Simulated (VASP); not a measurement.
# Gap, carriers and strain in TlCl (Pm-3m), part 3 of 7

Aim: the gap of TlCl, the masses at its band edges and their response to strain. The start is a cell from a database of measured crystal structures.

VASP 6.6.1, plane waves and PAW; the level of theory is named at each step.

So far, least gap on mesh and path (eV): step 3 (bands on a dense mesh, LDA) 1.84; step 5 (bands with spin-orbit coupling, LDA, spin-orbit coupling) 1.49.

The database entry behind the starting cell differs from later determinations by our own check (0.1 to 0.3 % short, probably kX units), so it need not match the best structure at ambient conditions.

**7. Dielectric tensor, Born charges and zone-centre modes**

This step: LDA; plane waves and PAW (Tl_d, Cl) (VASP 6.6.1).

Perturbation theory gives the screening, the Born charges and the zone-centre modes; it wants a tight threshold.

Contents of INCAR:

```
SYSTEM = TlCl
PREC = Accurate
ENCUT = 400
EDIFF = 1E-08
NELM = 100
ISMEAR = 0
SIGMA = 0.02
LREAL = .FALSE.
ALGO = Normal
GGA = CA
NBANDS = 16
LORBIT = 11
LWAVE = .FALSE.
LCHARG = .FALSE.
KPAR = 4
IBRION = 8
LEPSILON = .TRUE.
```

Contents of POSCAR:

```
TlCl
1.0
    3.8340000000      0.0000000000      0.0000000000
    0.0000000000      3.8340000000      0.0000000000
    0.0000000000      0.0000000000      3.8340000000
Tl Cl
1 1
Direct
    0.0000000000      0.0000000000      0.0000000000
    0.5000000000      0.5000000000      0.5000000000
```

Contents of KPOINTS:

```
Automatic mesh
0
Gamma
10 10 10
0 0 0
```

Potentials, in the order of the species: Tl_d and Cl (LDA family, release 64).

Run with:

```console
> mpirun -np 4 vasp_std
```

Output:

```text
[... set-up lines as in an earlier step ...]
 entering main loop
       N       E                     dE             d eps       ncg     rms          rms(c)
DAV:   1     0.828814064682E+02    0.82881E+02   -0.87937E+03  1912   0.892E+02
DAV:   2    -0.450748488387E+01   -0.87389E+02   -0.84382E+02  2320   0.211E+02
DAV:   3    -0.729340410406E+01   -0.27859E+01   -0.27822E+01  2136   0.348E+01
DAV:   4    -0.731152357828E+01   -0.18119E-01   -0.18118E-01  2336   0.327E+00
DAV:   5    -0.731177996611E+01   -0.25639E-03   -0.25639E-03  2184   0.364E-01    0.314E+00
DAV:   6    -0.697789086415E+01    0.33389E+00   -0.63484E-01  2048   0.439E+00    0.204E+00
DAV:   7    -0.695004864038E+01    0.27842E-01   -0.89177E-02  2112   0.149E+00    0.122E+00
DAV:   8    -0.694399715692E+01    0.60515E-02   -0.17796E-02  2136   0.875E-01    0.272E-01
DAV:   9    -0.694362277532E+01    0.37438E-03   -0.16508E-03  2136   0.215E-01    0.108E-01
DAV:  10    -0.694365780872E+01   -0.35033E-04   -0.16227E-04  2056   0.689E-02    0.406E-02
DAV:  11    -0.694365481892E+01    0.29898E-05   -0.22635E-05  2088   0.270E-02    0.136E-02
DAV:  12    -0.694365499762E+01   -0.17870E-06   -0.12021E-06  2216   0.722E-03    0.102E-02
DAV:  13    -0.694365469646E+01    0.30116E-06   -0.10610E-06  2040   0.554E-03    0.143E-03
DAV:  14    -0.694365469893E+01   -0.24725E-08   -0.43641E-08  2112   0.126E-03
   1 F= -.69436547E+01 E0= -.69436547E+01  d E =-.215754E-13
 Linear response reoptimize wavefunctions to high precision
DAV:   1    -0.694365469847E+01    0.46043E-09   -0.22226E-09  1616   0.240E-04
DAV:   2    -0.694365469849E+01   -0.21373E-10   -0.20734E-10  1184   0.886E-05
 Linear response G [H, r] |phi>, progress :
  Direction:   1
       N       E                     dE             d eps       ncg     rms
RMM:   1    -0.920324920347E+02   -0.92032E+02   -0.19202E+01  3310   0.801E+01
RMM:   2    -0.808214724322E+02    0.11211E+02   -0.59488E+00  2996   0.123E+01
RMM:   3    -0.808728334289E+02   -0.51361E-01   -0.12435E-01  2971   0.181E+00
RMM:   4    -0.808743505511E+02   -0.15171E-02   -0.48909E-03  3131   0.261E-01
RMM:   5    -0.808743632497E+02   -0.12699E-04   -0.25981E-04  3251   0.505E-02
RMM:   6    -0.808743648114E+02   -0.15617E-05   -0.90030E-05  3319   0.100E-02
RMM:   7    -0.808743577977E+02    0.70138E-05    0.23430E-05  3276   0.269E-03
RMM:   8    -0.808743604409E+02   -0.26432E-05   -0.22913E-05  2597   0.114E-03
RMM:   9    -0.808743587282E+02    0.17127E-05   -0.29046E-05  2179   0.855E-04
RMM:  10    -0.808743615087E+02   -0.27805E-05   -0.49856E-05  2026   0.803E-04
RMM:  11    -0.808743581318E+02    0.33769E-05   -0.59441E-05  1884   0.798E-04
RMM:  12    -0.808743635023E+02   -0.53705E-05   -0.11782E-04  1750   0.793E-04
 Linear response G [H, r] |phi>, progress :
  Direction:   2
       N       E                     dE             d eps       ncg     rms
RMM:   1    -0.860588568578E+02   -0.86059E+02   -0.58682E+01  3290   0.776E+01
RMM:   2    -0.817315420439E+02    0.43273E+01   -0.39964E+00  2987   0.113E+01
RMM:   3    -0.817772717015E+02   -0.45730E-01   -0.63085E-02  2954   0.146E+00
RMM:   4    -0.817782080158E+02   -0.93631E-03   -0.19066E-03  3122   0.198E-01
RMM:   5    -0.817782246964E+02   -0.16681E-04   -0.15707E-04  3248   0.342E-02
RMM:   6    -0.817782278507E+02   -0.31543E-05   -0.12923E-04  3331   0.660E-03
RMM:   7    -0.817782176320E+02    0.10219E-04    0.22100E-05  3299   0.206E-03
RMM:   8    -0.817782199887E+02   -0.23566E-05    0.15295E-04  2561   0.112E-03
RMM:   9    -0.817782183886E+02    0.16001E-05    0.18290E-04  2127   0.968E-04
RMM:  10    -0.817782204017E+02   -0.20131E-05    0.14567E-04  2005   0.935E-04
RMM:  11    -0.817782176772E+02    0.27245E-05    0.18257E-04  1894   0.939E-04
RMM:  12    -0.817782209110E+02   -0.32338E-05    0.19062E-04  1768   0.934E-04
 Linear response G [H, r] |phi>, progress :
  Direction:   3
       N       E                     dE             d eps       ncg     rms
RMM:   1    -0.838820774306E+02   -0.83882E+02   -0.65727E+01  3166   0.780E+01
RMM:   2    -0.825519214791E+02    0.13302E+01   -0.30346E+00  2981   0.112E+01
RMM:   3    -0.825908413183E+02   -0.38920E-01   -0.47499E-02  2921   0.137E+00
RMM:   4    -0.825917230079E+02   -0.88169E-03   -0.28002E-03  3047   0.205E-01
RMM:   5    -0.825918070635E+02   -0.84056E-04   -0.17929E-03  3179   0.334E-02
RMM:   6    -0.825917139807E+02    0.93083E-04   -0.91368E-04  3272   0.663E-03
RMM:   7    -0.825917241126E+02   -0.10132E-04   -0.79564E-04  3158   0.243E-03
RMM:   8    -0.825917856799E+02   -0.61567E-04   -0.14062E-03  2464   0.162E-03
RMM:   9    -0.825917498485E+02    0.35831E-04   -0.10437E-03  2040   0.151E-03
RMM:  10    -0.825917785096E+02   -0.28661E-04   -0.13052E-03  1906   0.147E-03
RMM:  11    -0.825917142501E+02    0.64260E-04   -0.68599E-04  1827   0.148E-03
 Linear response to external field (no local field effect), progress :
  Direction:   1
       N       E                     dE             d eps       ncg     rms          rms(c)
RMM:   1    -0.858096111264E+00   -0.85810E+00   -0.41794E+00  3589   0.377E+00
RMM:   2    -0.881207576087E+00   -0.23111E-01   -0.17077E-02  2992   0.643E-01
RMM:   3    -0.881464812393E+00   -0.25724E-03   -0.36498E-04  2893   0.833E-02
RMM:   4    -0.881465815645E+00   -0.10033E-05   -0.17325E-05  2990   0.138E-02
RMM:   5    -0.881465689873E+00    0.12577E-06   -0.84344E-07  2952   0.266E-03
RMM:   6    -0.881465691067E+00   -0.11935E-08   -0.11280E-07  2480   0.558E-04
RMM:   7    -0.881465686679E+00    0.43872E-08   -0.67116E-08  1765   0.147E-04
 change of polarisation eV/A/(eV/A) component  1 :     1.763     0.460    -0.002
 dielectric tensor                  component  1 :     6.660     1.476    -0.007
 Linear response to external field (no local field effect), progress :
  Direction:   2
       N       E                     dE             d eps       ncg     rms          rms(c)
RMM:   1    -0.770406271913E+00   -0.77041E+00   -0.33472E+00  3575   0.367E+00
RMM:   2    -0.804673556620E+00   -0.34267E-01   -0.11479E-02  2999   0.550E-01
RMM:   3    -0.804807498073E+00   -0.13394E-03   -0.15470E-04  2897   0.660E-02
RMM:   4    -0.804808558762E+00   -0.10607E-05   -0.44036E-06  2968   0.955E-03
RMM:   5    -0.804808558142E+00    0.62003E-09   -0.18442E-07  2950   0.160E-03
RMM:   6    -0.804808558251E+00   -0.10924E-09   -0.20065E-08  2484   0.301E-04
 change of polarisation eV/A/(eV/A) component  2 :     0.460     1.610    -0.373
 dielectric tensor                  component  2 :     1.476     6.168    -1.197
 Linear response to external field (no local field effect), progress :
  Direction:   3
       N       E                     dE             d eps       ncg     rms          rms(c)
RMM:   1    -0.741015221174E+00   -0.74102E+00   -0.32229E+00  3519   0.356E+00
RMM:   2    -0.773828988386E+00   -0.32814E-01   -0.10599E-02  2976   0.546E-01
RMM:   3    -0.773958767419E+00   -0.12978E-03   -0.11787E-04  2918   0.595E-02
RMM:   4    -0.773959909452E+00   -0.11420E-05   -0.22646E-06  2957   0.760E-03
RMM:   5    -0.773959924575E+00   -0.15124E-07   -0.63985E-08  2889   0.115E-03
RMM:   6    -0.773959921522E+00    0.30536E-08    0.32981E-08  2374   0.197E-04
 change of polarisation eV/A/(eV/A) component  3 :    -0.002    -0.373     1.548
 dielectric tensor                  component  3 :    -0.007    -1.197     5.970
 Linear response to external field, progress :
  Direction:   1
       N       E                     dE             d eps       ncg     rms          rms(c)
RMM:   1    -0.789840389251E+00   -0.78984E+00   -0.35832E+00  7979   0.367E+00
RMM:   2    -0.819903474197E+00   -0.30063E-01   -0.13051E-02  6740   0.579E-01    0.167E+00
RMM:   3    -0.747410904518E+00    0.72493E-01   -0.81347E-02  5738   0.162E+00    0.816E-01
RMM:   4    -0.759602825743E+00   -0.12192E-01   -0.49549E-02  6555   0.122E+00    0.262E-01
RMM:   5    -0.772258103726E+00   -0.12655E-01   -0.11257E-03  6569   0.235E-01    0.377E-02
RMM:   6    -0.772424018535E+00   -0.16591E-03   -0.44673E-05  6762   0.393E-02    0.157E-02
RMM:   7    -0.773055288650E+00   -0.63127E-03   -0.17915E-06  6738   0.924E-03    0.395E-03
RMM:   8    -0.773094768808E+00   -0.39480E-04   -0.15231E-07  6855   0.138E-03    0.760E-04
RMM:   9    -0.773097080894E+00   -0.23121E-05   -0.22445E-07  6982   0.836E-04    0.149E-04
RMM:  10    -0.773094506929E+00    0.25740E-05   -0.31592E-07  5484   0.257E-04    0.111E-04
RMM:  11    -0.773095822293E+00   -0.13154E-05   -0.15365E-07  5468   0.119E-04    0.973E-06
 change of polarisation eV/A/(eV/A) component  1 :     1.446     0.132    -0.070
 dielectric tensor                  component  1 :     5.643     0.422    -0.223
 Linear response to external field, progress :
  Direction:   2
       N       E                     dE             d eps       ncg     rms          rms(c)
RMM:   1    -0.789838309557E+00   -0.78984E+00   -0.35831E+00  7981   0.367E+00
RMM:   2    -0.819903461648E+00   -0.30065E-01   -0.13053E-02  6738   0.579E-01    0.167E+00
RMM:   3    -0.747417325799E+00    0.72486E-01   -0.81414E-02  5742   0.162E+00    0.816E-01
RMM:   4    -0.759601964275E+00   -0.12185E-01   -0.49528E-02  6556   0.122E+00    0.262E-01
RMM:   5    -0.772257301303E+00   -0.12655E-01   -0.11248E-03  6563   0.235E-01    0.377E-02
RMM:   6    -0.772424400220E+00   -0.16710E-03   -0.44574E-05  6771   0.393E-02    0.157E-02
RMM:   7    -0.773055317749E+00   -0.63092E-03   -0.17782E-06  6720   0.923E-03    0.394E-03
RMM:   8    -0.773094882017E+00   -0.39564E-04   -0.84068E-08  6851   0.138E-03    0.756E-04
RMM:   9    -0.773097093073E+00   -0.22111E-05   -0.12257E-07  6959   0.834E-04    0.149E-04
RMM:  10    -0.773094511112E+00    0.25820E-05   -0.38197E-07  5480   0.256E-04    0.111E-04
RMM:  11    -0.773095828483E+00   -0.13174E-05    0.13209E-07  5462   0.119E-04    0.970E-06
 change of polarisation eV/A/(eV/A) component  2 :     0.133     1.446    -0.070
 dielectric tensor                  component  2 :     0.425     5.643    -0.226
 Linear response to external field, progress :
  Direction:   3
       N       E                     dE             d eps       ncg     rms          rms(c)
RMM:   1    -0.789838899631E+00   -0.78984E+00   -0.35831E+00  7981   0.367E+00
RMM:   2    -0.819903462035E+00   -0.30065E-01   -0.13053E-02  6737   0.579E-01    0.167E+00
RMM:   3    -0.747416069866E+00    0.72487E-01   -0.81402E-02  5737   0.162E+00    0.816E-01
RMM:   4    -0.759602025232E+00   -0.12186E-01   -0.49529E-02  6551   0.122E+00    0.262E-01
RMM:   5    -0.772257489158E+00   -0.12655E-01   -0.11249E-03  6562   0.235E-01    0.377E-02
RMM:   6    -0.772424430369E+00   -0.16694E-03   -0.44612E-05  6764   0.393E-02    0.157E-02
RMM:   7    -0.773055299575E+00   -0.63087E-03   -0.17736E-06  6736   0.923E-03    0.394E-03
RMM:   8    -0.773094877707E+00   -0.39578E-04   -0.65530E-08  6856   0.138E-03    0.755E-04
RMM:   9    -0.773097085482E+00   -0.22078E-05   -0.64369E-08  6992   0.833E-04    0.149E-04
RMM:  10    -0.773094503433E+00    0.25820E-05   -0.93826E-09  5483   0.256E-04    0.111E-04
RMM:  11    -0.773095823507E+00   -0.13201E-05   -0.24902E-07  5478   0.119E-04    0.970E-06
 change of polarisation eV/A/(eV/A) component  3 :     0.044     0.018     1.446
 dielectric tensor                  component  3 :     0.140     0.059     5.643
 Linear response DOF=           2
 Linear response progress:
  Degree of freedom:   1/  2
       N       E                     dE             d eps       ncg     rms          rms(c)
RMM:   1    -0.339034795744E+00   -0.33903E+00   -0.24881E-01  6447   0.355E+00
RMM:   2    -0.340217529738E+00   -0.11827E-02   -0.25769E-03  6199   0.390E-01    0.358E-02
RMM:   3    -0.339958952222E+00    0.25858E-03   -0.41762E-05  7064   0.479E-02    0.200E-02
RMM:   4    -0.339647457395E+00    0.31149E-03   -0.66649E-06  6838   0.158E-02    0.346E-03
RMM:   5    -0.339658880428E+00   -0.11423E-04   -0.15925E-07  7163   0.259E-03    0.206E-03
RMM:   6    -0.339664324243E+00   -0.54438E-05   -0.12543E-07  7035   0.211E-03    0.439E-04
RMM:   7    -0.339665564010E+00   -0.12398E-05   -0.23432E-09  7408   0.351E-04    0.239E-04
RMM:   8    -0.339667300721E+00   -0.17367E-05   -0.21162E-09  7227   0.264E-04    0.265E-05
RMM:   9    -0.339667120005E+00    0.18072E-06   -0.25664E-10  7719   0.429E-05    0.101E-05
RMM:  10    -0.339667059868E+00    0.60137E-07   -0.41765E-10  7318   0.146E-05    0.153E-06
RMM:  11    -0.339667060537E+00   -0.66898E-09   -0.36117E-10  6915   0.820E-06    0.449E-07
 first order change of Fermi-energy   0.97609E-04
 force on displaced ion       1 direction 1 :   0.132   0.000  -0.000
 Born effective charge ion    1 direction 1 :   2.058   0.000   0.000
 Linear response progress:
  Degree of freedom:   2/  2
       N       E                     dE             d eps       ncg     rms          rms(c)
RMM:   1    -0.190972597969E+00   -0.19097E+00    0.32009E-02  8274   0.209E+00
RMM:   2    -0.190393274058E+00    0.57932E-03   -0.20393E-03  6320   0.224E-01    0.536E-02
RMM:   3    -0.190762761847E+00   -0.36949E-03   -0.62224E-05  6251   0.380E-02    0.286E-02
RMM:   4    -0.191126146153E+00   -0.36338E-03   -0.30957E-05  6068   0.251E-02    0.749E-03
RMM:   5    -0.191097175904E+00    0.28970E-04   -0.22157E-06  6556   0.804E-03    0.226E-03
RMM:   6    -0.191103975754E+00   -0.67998E-05   -0.85487E-08  6558   0.156E-03    0.104E-03
RMM:   7    -0.191102798561E+00    0.11772E-05   -0.48853E-09  6649   0.500E-04    0.277E-04
RMM:   8    -0.191103270275E+00   -0.47171E-06   -0.12832E-09  6579   0.142E-04    0.402E-05
RMM:   9    -0.191103303472E+00   -0.33197E-07    0.21739E-10  6839   0.512E-05    0.108E-05
RMM:  10    -0.191103237205E+00    0.66267E-07    0.56607E-09  6777   0.133E-05    0.130E-06
RMM:  11    -0.191103254101E+00   -0.16896E-07   -0.91661E-09  4999   0.574E-06    0.634E-07
RMM:  12    -0.191103253754E+00    0.34668E-09   -0.49500E-09  3271   0.493E-06    0.924E-08
 first order change of Fermi-energy   0.10675E-02
 force on displaced ion       2 direction 1 :   0.095   0.000  -0.000
 Born effective charge ion    2 direction 1 :  -2.059   0.000   0.000
 Born effective charges drift removed
 Linear response finished
```

Run time: 71 s. Hardware: 4 MPI ranks of Intel Xeon 6975P-C (Granite Rapids), shared host; peak memory 1.3 GiB.

OUTCAR, selected parts (step 7):

```text
   k-points           NKPTS =     56   k-points in BZ     NKDIM =     56   number of bands    NBANDS=     16

   NELECT =      20.0000    total number of electrons

  Total       -1.1259884     -1.1259884     -1.1259884     -0.0000000      0.0000000      0.0000000
  in kB      -32.0101837    -32.0101837    -32.0101837     -0.0000000      0.0000000      0.0000000
  external PRESSURE =     -32.0101837 kB  Pullay stress =       0.0000000 kB

 MACROSCOPIC STATIC DIELECTRIC TENSOR (including local field effects in DFT)
 ------------------------------------------------------
           5.642564     0.000000     0.000000
           0.000000     5.642564     0.000000
          -0.000000    -0.000000     5.642564
 ------------------------------------------------------

 PIEZOELECTRIC TENSOR (including local field effects)  for field in x, y, z        (C/m^2)
          XX          YY          ZZ          XY          YZ          ZX
  --------------------------------------------------------------------------------
  x     0.00000     0.00000     0.00000     0.00000     0.00000     0.00000
  y     0.00000     0.00000     0.00000     0.00000     0.00000     0.00000
  z     0.00000     0.00000     0.00000     0.00000     0.00000     0.00000

 BORN EFFECTIVE CHARGES (including local field effects) (in |e|, cummulative output)
 ---------------------------------------------------------------------------------
 ion    1
    1     2.05859     0.00000    -0.00000
    2     0.00000     2.05859     0.00000
    3     0.00000    -0.00000     2.05859
 ion    2
    1    -2.05859    -0.00000     0.00000
    2    -0.00000    -2.05859    -0.00000
    3    -0.00000     0.00000    -2.05859

 Eigenvectors and eigenvalues of the dynamical matrix
 ----------------------------------------------------

   1 f  =    0.058667 THz     0.368618 2PiTHz    1.956935 cm-1     0.242629 meV
             X         Y         Z           dx          dy          dz
      0.000000  0.000000  0.000000     0.896287   -0.001956    0.000385
      1.917000  1.917000  1.917000     0.443470   -0.000968    0.000190

   2 f  =    0.058667 THz     0.368618 2PiTHz    1.956935 cm-1     0.242629 meV
             X         Y         Z           dx          dy          dz
      0.000000  0.000000  0.000000    -0.001896   -0.782928    0.436295
      1.917000  1.917000  1.917000    -0.000938   -0.387382    0.215873

   3 f  =    0.058667 THz     0.368618 2PiTHz    1.956935 cm-1     0.242629 meV
             X         Y         Z           dx          dy          dz
      0.000000  0.000000  0.000000    -0.000616   -0.436295   -0.782930
      1.917000  1.917000  1.917000    -0.000305   -0.215873   -0.387383

   4 f/i=    0.903749 THz     5.678424 2PiTHz   30.145830 cm-1     3.737605 meV
             X         Y         Z           dx          dy          dz
      0.000000  0.000000  0.000000     0.441649   -0.040040   -0.003122
      1.917000  1.917000  1.917000    -0.892606    0.080924    0.006309

   5 f/i=    0.903749 THz     5.678424 2PiTHz   30.145830 cm-1     3.737605 meV
             X         Y         Z           dx          dy          dz
      0.000000  0.000000  0.000000    -0.003494   -0.003962   -0.443439
      1.917000  1.917000  1.917000     0.007061    0.008007    0.896225

   6 f/i=    0.903749 THz     5.678424 2PiTHz   30.145830 cm-1     3.737605 meV
             X         Y         Z           dx          dy          dz
      0.000000  0.000000  0.000000     0.040009    0.441642   -0.004261
      1.917000  1.917000  1.917000    -0.080862   -0.892592    0.008611

 MACROSCOPIC STATIC DIELECTRIC TENSOR IONIC CONTRIBUTION
 ------------------------------------------------------
         118.277388     0.000000    -0.000000
           0.000000   118.277388     0.000000
          -0.000000    -0.000000   118.277388
 ------------------------------------------------------

 ELASTIC MODULI CONTR FROM IONIC RELAXATION (kBar)
 Direction    XX          YY          ZZ          XY          YZ          ZX
 --------------------------------------------------------------------------------
 XX           0.0000      0.0000      0.0000      0.0000      0.0000      0.0000
 YY           0.0000      0.0000      0.0000      0.0000      0.0000      0.0000
 ZZ           0.0000      0.0000      0.0000      0.0000      0.0000      0.0000
 XY           0.0000      0.0000      0.0000      0.0000      0.0000      0.0000
 YZ           0.0000      0.0000      0.0000      0.0000      0.0000      0.0000
 ZX           0.0000      0.0000      0.0000      0.0000      0.0000      0.0000
 --------------------------------------------------------------------------------

 PIEZOELECTRIC TENSOR IONIC CONTR  for field in x, y, z        (C/m^2)
          XX          YY          ZZ          XY          YZ          ZX
  --------------------------------------------------------------------------------
  x     0.00000     0.00000     0.00000     0.00000     0.00000     0.00000
  y     0.00000     0.00000     0.00000     0.00000     0.00000     0.00000
  z     0.00000     0.00000     0.00000     0.00000     0.00000     0.00000

[... 8 parts as in an earlier step ...]

[... 3 further parts left out ...]
```

Energies printed during the response cycles are not total energies of the cell. The dielectric response converges more slowly with the mesh than energies do, so tensor and charges may still move on a finer one. With imaginary modes the cell is no minimum, so the ionic parts of its dielectric, piezoelectric and elastic tensors have no meaning.

Numbers from this step:

```
bands                     : 16
irreducible k-points      : 56
pressure of the cell      : -3.201 GPa
largest force of the cell : 0 eV/Å
Fermi energy              : 2.567 eV
conduction bottom at k    : 0.5, 0, 0
```

Electronic dielectric tensor with local fields:

```
5.64 0.00 0.00
0.00 5.64 0.00
0.00 0.00 5.64
```

Ionic part of the static dielectric tensor:

```
118.3   0.0   0.0
  0.0 118.3   0.0
  0.0   0.0 118.3
```

Born effective charge (e), principal values of the symmetric part by kind of site:

```tsv
atom	atoms with these values	low	middle	high	mean
Tl1	1	2.06	2.06	2.06	2.06
Cl2	1	-2.06	-2.06	-2.06	-2.06
```

In full for Cl2:

```
-2.06  0.00  0.00
 0.00 -2.06  0.00
 0.00  0.00 -2.06
```

Transverse limit, no LO-TO splitting. The modes at Γ (shares of kinetic energy by element, %) (negative means imaginary):

```tsv
mode	frequency (cm⁻¹)	symmetry	IR	Tl %	Cl %
1	-30.1	T1u	0.14	20	80
2	-30.1	T1u	0.14	20	80
3	-30.1	T1u	0.14	20	80
4	2.0	acoustic	5.9e-4	80	20
5	2.0	acoustic	5.9e-4	80	20
6	2.0	acoustic	5.9e-4	80	20
```

Displacements in mode 1 (-30.1 cm⁻¹), the largest set to 1:
```
Tl1  0.02  0.21  0.00
Cl2 -0.09 -1.00  0.01
```

[end of part 3 of 7]

[Lines on the potential files, build, host, timing and source positions are cut from VASP's logs without a mark.]

[Logs are printed without paths, hosts, clocks, repeated set-up lines and the standing remarks that a program may print on its own settings, such as how far it seeks lower states.]

[Hosts, paths, dates, database ids (printed as entryN), source tags and the programs' standing remarks are cut or masked in the printed files.]

[In band tables of VASP the shares of atoms and orbitals are scaled to a sum of 1 inside the atoms' spheres.]

[Gaps and slopes under strain along one axis are those of the sampled path and mesh points; where strain splits equal valleys, another of them can be the edge.]
